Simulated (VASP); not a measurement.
# BW2 (I4/mcm) in VASP: further runs, part 2 of 2

VASP 6.6.1. Earlier steps stand in the parts before.

### 4 Single point, r2SCAN

This run uses another cell than the first one, of 11.78 Å³/atom.

POSCAR

```
BW2
1.0
   -2.7449958700      2.7449958700      2.3456146400
    2.7449958700     -2.7449958700      2.3456146400
    2.7449958700      2.7449958700     -2.3456146400
B W
2 4
Direct
    0.2500000000      0.2500000000      0.0000000000
    0.7500000000      0.7500000000      0.0000000000
    0.6696475297      0.1696475297      0.8392950593
    0.1696475297      0.3303524703      0.5000000000
    0.3303524703      0.8303524703      0.1607049407
    0.8303524703      0.6696475297      0.5000000000
```

INCAR.step1

```
PREC     = Accurate       # precision mode
ENCUT    = 520            # plane-wave cutoff, eV
ISMEAR   = -1             # smearing method
SIGMA    = 0.1            # smearing width, eV
LREAL    = F              # projectors in reciprocal space
LASPH    = T              # aspherical terms in the spheres
NELM     = 80             # most SCF steps
NBANDS   = 40             # bands
GGA      = PE             # functional
ALGO     = Normal         # electronic algorithm
EDIFF    = 1E-4           # SCF threshold, eV
LWAVE    = T              # write WAVECAR
LCHARG   = F              # write CHGCAR
```

INCAR.step2

```
PREC     = Accurate       # precision mode
ENCUT    = 520            # plane-wave cutoff, eV
EDIFF    = 1E-6           # SCF threshold, eV
ISMEAR   = -1             # smearing method
SIGMA    = 0.1            # smearing width, eV
LREAL    = F              # projectors in reciprocal space
LASPH    = T              # aspherical terms in the spheres
NELM     = 80             # most SCF steps
ALGO     = Normal         # electronic algorithm
ISIF     = 2              # what is computed and relaxed
LWAVE    = F              # write WAVECAR
LCHARG   = F              # write CHGCAR
METAGGA  = R2SCAN         # meta-GGA
LMIXTAU  = T            
NBANDS   = 40             # bands
ISTART   = 1
```

KPOINTS

```
regular mesh
0
Gamma
  9 9 9
```

Potentials or basis: VASP PAW PBE potentials, release 64 (B, W_sv).

Started as:

```bash
> cat potpaw_PBE.64/B/POTCAR potpaw_PBE.64/W_sv/POTCAR > POTCAR
> cp INCAR.step1 INCAR
> mpirun -np 1 vasp_std > vasp.out
> cp INCAR.step2 INCAR
> mpirun -np 1 vasp_std > vasp.out
```

OUTCAR:

```text
PREC = Accurate
   ENCUT = 520
   EDIFF = 1E-6
   ISMEAR = -1
   LREAL = F
   LASPH = T
   NELM = 80
   ISIF = 2
   METAGGA = R2SCAN
   ISTART = 1

 ion  position               nearest neighbor table
   1  0.250  0.250  0.000-   5 2.35   3 2.35   4 2.35   4 2.35   6 2.35   6 2.35   5 2.35   3 2.35

   2  0.750  0.750  0.000-   5 2.35   3 2.35   6 2.35   6 2.35   4 2.35   4 2.35   3 2.35   5 2.35

   3  0.670  0.170  0.839-   1 2.35   2 2.35   1 2.35   2 2.35   5 2.63   5 2.66   5 2.66   6 2.88
                             4 2.88   4 2.88   6 2.88   6 3.00   4 3.00   4 3.00   6 3.00
   4  0.170  0.330  0.500-   2 2.35   1 2.35   1 2.35   2 2.35   6 2.63   6 2.66   6 2.66   3 2.88
                             5 2.88   5 2.88   3 2.88   3 3.00   5 3.00   3 3.00   5 3.00
   5  0.330  0.830  0.161-   1 2.35   2 2.35   1 2.35   2 2.35   3 2.63   3 2.66   3 2.66   6 2.88
                             4 2.88   6 2.88   4 2.88   4 3.00   6 3.00   6 3.00   4 3.00
   6  0.830  0.670  0.500-   1 2.35   2 2.35   2 2.35   1 2.35   4 2.63   4 2.66   4 2.66   5 2.88
                             3 2.88   3 2.88   5 2.88   5 3.00   3 3.00   3 3.00   5 3.00

  LATTYP: Found a body centered tetragonal cell.
 ALAT       =     5.4899917400
 C/A-ratio  =     0.8545057082

  Lattice vectors:

 A1 = (  -2.7449958700,   2.7449958700,   2.3456146400)
 A2 = (   2.7449958700,  -2.7449958700,   2.3456146400)
 A3 = (   2.7449958700,   2.7449958700,  -2.3456146400)

Analysis of symmetry for initial positions (statically):
=====================================================================
 Subroutine PRICEL returns:
 Original cell was already a primitive cell.

 Routine SETGRP: Setting up the symmetry group for a
 body centered tetragonal supercell.

 Subroutine GETGRP returns: Found 16 space group operations
 (whereof  8 operations were pure point group operations)
 out of a pool of 16 trial point group operations.

The static configuration has the point symmetry C_4h.
 The point group associated with its full space group is D_4h.

Analysis of symmetry for dynamics (positions and initial velocities):
=====================================================================
 Subroutine PRICEL returns:
 Original cell was already a primitive cell.

 Routine SETGRP: Setting up the symmetry group for a
 body centered tetragonal supercell.

 Subroutine GETGRP returns: Found 16 space group operations
 (whereof  8 operations were pure point group operations)
 out of a pool of 16 trial point group operations.

The dynamic configuration has the point symmetry C_4h.
 The point group associated with its full space group is D_4h.

 Subroutine INISYM returns: Found 16 space group operations
 (whereof  8 operations are pure point group operations),
 and found     1 'primitive' translations

----------------------------------------------------------------------------------------

                                     Primitive cell

  volume of cell :      70.6968

  direct lattice vectors                    reciprocal lattice vectors
    -2.744995870  2.744995870  2.345614640     0.000000000  0.182149637  0.213163745
     2.744995870 -2.744995870  2.345614640     0.182149637  0.000000000  0.213163745
     2.744995870  2.744995870 -2.345614640     0.182149637  0.182149637  0.000000000

  length of vectors
     4.535627045  4.535627045  4.535627045     0.280387717  0.280387717  0.257598486

  position of ions in fractional coordinates (direct lattice)
     0.250000000  0.250000000  0.000000000
[... 66 lines left out ...]
  0.444444  0.444444 -0.000000      8.000000
 [... further k-points ...]
   k-points           NKPTS =     75   k-points in BZ     NKDIM =     75   number of bands    NBANDS=     40
   number of dos      NEDOS =    301   number of ions     NIONS =      6
   total plane-waves  NPLWV =  46656
   dimension x,y,z NGX =    36 NGY =   36 NGZ =   36
   dimension x,y,z NGXF=    72 NGYF=   72 NGZF=   72
   ions per type =               2   4
   NGX,Y,Z   is equivalent  to a cutoff of  13.20, 13.20, 13.20 a.u.
   NGXF,Y,Z  is equivalent  to a cutoff of  26.39, 26.39, 26.39 a.u.
 SYSTEM =  unknown system
   PREC   = accura    normal or accurate (medium, high low for compatibility)
   ISTART =      1    job   : 0-new  1-cont  2-samecut
   ICHARG =      0    charge: 1-file 2-atom 10-const
   ISPIN  =      1    spin polarized calculation?
   LNONCOLLINEAR =      F non collinear calculations
   LSORBIT =      F    spin-orbit coupling
   LASPH  =      T    aspherical Exc in radial PAW
   ENCUT  =  520.0 eV  38.22 Ry    6.18 a.u.   8.43  8.43  8.43*2*pi/ulx,y,z
   NELM   =     80;   NELMIN=  2; NELMDL=  0     # of ELM steps
   EDIFF  = 0.1E-05   stopping-criterion for ELM
   LREAL  =      F    real-space projection
   EDIFFG = 0.1E-04   stopping-criterion for IOM
   NSW    =      0    number of steps for IOM
   IBRION =     -1    ionic relax: 0-MD 1-quasi-New 2-CG
   NFREE  =      0    steps in history (QN), initial steepest desc. (CG)
   ISIF   =      2    stress and relaxation
   ISYM   =      2    0-nonsym 1-usesym 2-fastsym
   POTIM  = 0.5000    time-step for ionic-motion
   TEBEG  =    0.0;   TEEND  =   0.0 temperature during run
   PSTRESS=    0.0 pullay stress
   NELECT =      62.0000    total number of electrons
   NUPDOWN=      -1.0000    fix difference up-down
   EMIN   =  10.00;   EMAX   =-10.00  energy-range for DOS
   EFERMI =   0.00;   METHOD = LEGACY
   ISMEAR =    -1;   SIGMA  =   0.10  broadening in eV -4-tet -1-fermi 0-gaus
   EFERMI_NEDOS =   21; number of points for ismear=-14 and -15
   IALGO  =     38    algorithm
   IMIX   =      4    mixing-type and parameters
     AMIX     =   0.40;   BMIX     =  1.00
     AMIX_MAG =   1.60;   BMIX_MAG =  1.00
  volume/ion in A,a.u.               =      11.78        79.51
  Fermi-wavevector in a.u.,A,eV,Ry     =   1.567011  2.961221 33.409425  2.455523
  Thomas-Fermi vector in A             =   2.669254
   LORBIT       =      0    0 simple, 1 ext, 2 COOP (PROOUT), +10 PAW based schemes
   METAGGA = R2SCAN    functional components
   LHFCALC =     F    Hartree Fock is set to
   AEXX    =    0.0000 exact exchange contribution
   IVDW    =     0    specifies the selected vdW correction
   LEPSILON=     F    determine dielectric tensor
   LRPA    =     F    only Hartree local field effects (RPA)
 non-spin polarized calculation
  energy-cutoff  :      520.00
  volume of cell :       70.70
 maximum number of plane-waves:      1937
 NGX is ok and might be reduce to    36
   NGX = 17   NGY = 17   NGZ = 17

 number of electron      61.9999999 magnetization

 Free energy of the ion-electron system (eV)
  ---------------------------------------------------
  ext. energy  EPLUGINS =         0.00000000
  ---------------------------------------------------
  free energy    TOTEN  =      -221.53447651 eV

  energy without entropy =     -221.43753929  energy(sigma->0) =     -221.48600790

 E-fermi :  11.9818     XC(G=0): -15.2134

 val. band max:       11.9804898266   @ k =  -0.3333   0.3333   0.3333
 cond. band min:      11.9892072860   @ k =  -0.3333   0.4444   0.1111
 fundamental gap:      0.0087174593
 Fermi energy:        11.9817627335

 k-point     1 :       0.0000    0.0000    0.0000
  band No.  band energies     occupation
      1     -64.1107      2.00000
      2     -63.9948      2.00000
      3     -63.9011      2.00000
      4     -63.9011      2.00000
      5     -28.1409      2.00000
      6     -28.0834      2.00000
[... 1021 lines left out ...]
     39      16.6739      0.00000
     40      17.1750      0.00000

 [... further k-points ...]

------------------------ aborting loop because EDIFF is reached ----------------------------------------

  FORCE on cell =-STRESS in cart. coord.  units (eV):
  Direction    XX          YY          ZZ          XY          YZ          ZX
  --------------------------------------------------------------------------------------
  -------------------------------------------------------------------------------------
  Total        7.1568298      7.1568298      7.3159540      0.0000000     -0.0000000      0.0000000
  in kB      162.1926703    162.1926703    165.7988463      0.0000000     -0.0000000      0.0000000
  external PRESSURE =     163.3947290 kB  Pullay stress =       0.0000000 kB

 VOLUME and BASIS-vectors are now :
 -----------------------------------------------------------------------------
  energy-cutoff  :      520.00
  volume of cell :       70.70
      direct lattice vectors                 reciprocal lattice vectors
    -2.744995870  2.744995870  2.345614640     0.000000000  0.182149637  0.213163745
     2.744995870 -2.744995870  2.345614640     0.182149637  0.000000000  0.213163745
     2.744995870  2.744995870 -2.345614640     0.182149637  0.182149637  0.000000000

 POSITION                                       TOTAL-FORCE (eV/Angst)
 -----------------------------------------------------------------------------------
      0.00000      0.00000      1.17281        -0.000000     -0.000000      0.000000
      0.00000      0.00000      3.51842         0.000000     -0.000000      0.000000
      0.93136      3.67636      0.00000         0.006447      0.006447     -0.000000
      1.81363      0.93136      0.00000        -0.006447      0.006447     -0.000000
      1.81363     -0.93136      2.34561        -0.006447     -0.006447      0.000000
      0.93136      1.81363      2.34561         0.006447     -0.006447     -0.000000
 -----------------------------------------------------------------------------------
    total drift:                                0.000000      0.000000     -0.000000

  FREE ENERGIE OF THE ION-ELECTRON SYSTEM (eV)
  ---------------------------------------------------
  free  energy   TOTEN  =      -221.5344765142 eV

  energy  without entropy=     -221.4375392860  energy(sigma->0) =     -221.48600790
```

It took 5.1 min on 1 thread of Intel Xeon 6975P-C (Granite Rapids), shared host; peak memory 0.31 GiB.

What came out:

```yaml
Free_energy: -221.5345 eV
Pressure: 16.3 GPa
Largest_force: 0.009 eV/Å
Band_gap_on_the_k_mesh: zero (bands 31 and 32 overlap by 1.21 eV)
```

Forces in eV/Å, atoms in the order of the input:
```
B    0.000  0.000  0.000
B    0.000  0.000  0.000
W    0.006  0.006  0.000
W   -0.006  0.006  0.000
W   -0.006 -0.006  0.000
W    0.006 -0.006  0.000
```

Caveat: the cell stands under pressure; the PAW data sets were made with another functional, which shifts forces and pressure a little; spin-orbit coupling is left out, which moves the levels of the heavy elements.

### 5 The runs side by side

```tsv
cell	k mesh	gap on the mesh (eV)	pressure (GPa)	largest force (eV/Å)
a = 4.598 Å, angles 105.5, 105.5, 117.7°, 6 atoms, atomic positions A	8 × 8 × 8	none	0.9	0.01
a = 4.504 Å, angles 105.5, 105.5, 117.7°, 6 atoms, atomic positions B	9 × 9 × 9	none	25.4	0.01
a = 4.536 Å, angles 105.5, 105.5, 117.7°, 6 atoms, atomic positions C	9 × 9 × 9	none	16.3	0.01
```

Alike in all rows: task single point; level r2SCAN; potentials or basis VASP PAW PBE potentials, release 64 (B, W_sv); no spin polarisation; cutoff (eV) 520; smearing fermi-dirac 0.1 eV.

Caveats: the PAW data sets were made with another functional, which shifts forces and pressure a little; spin-orbit coupling is left out, which moves the levels of the heavy elements; the cell stands under pressure (at least some runs).

Absolute energies hang on the potentials; compare differences alone.
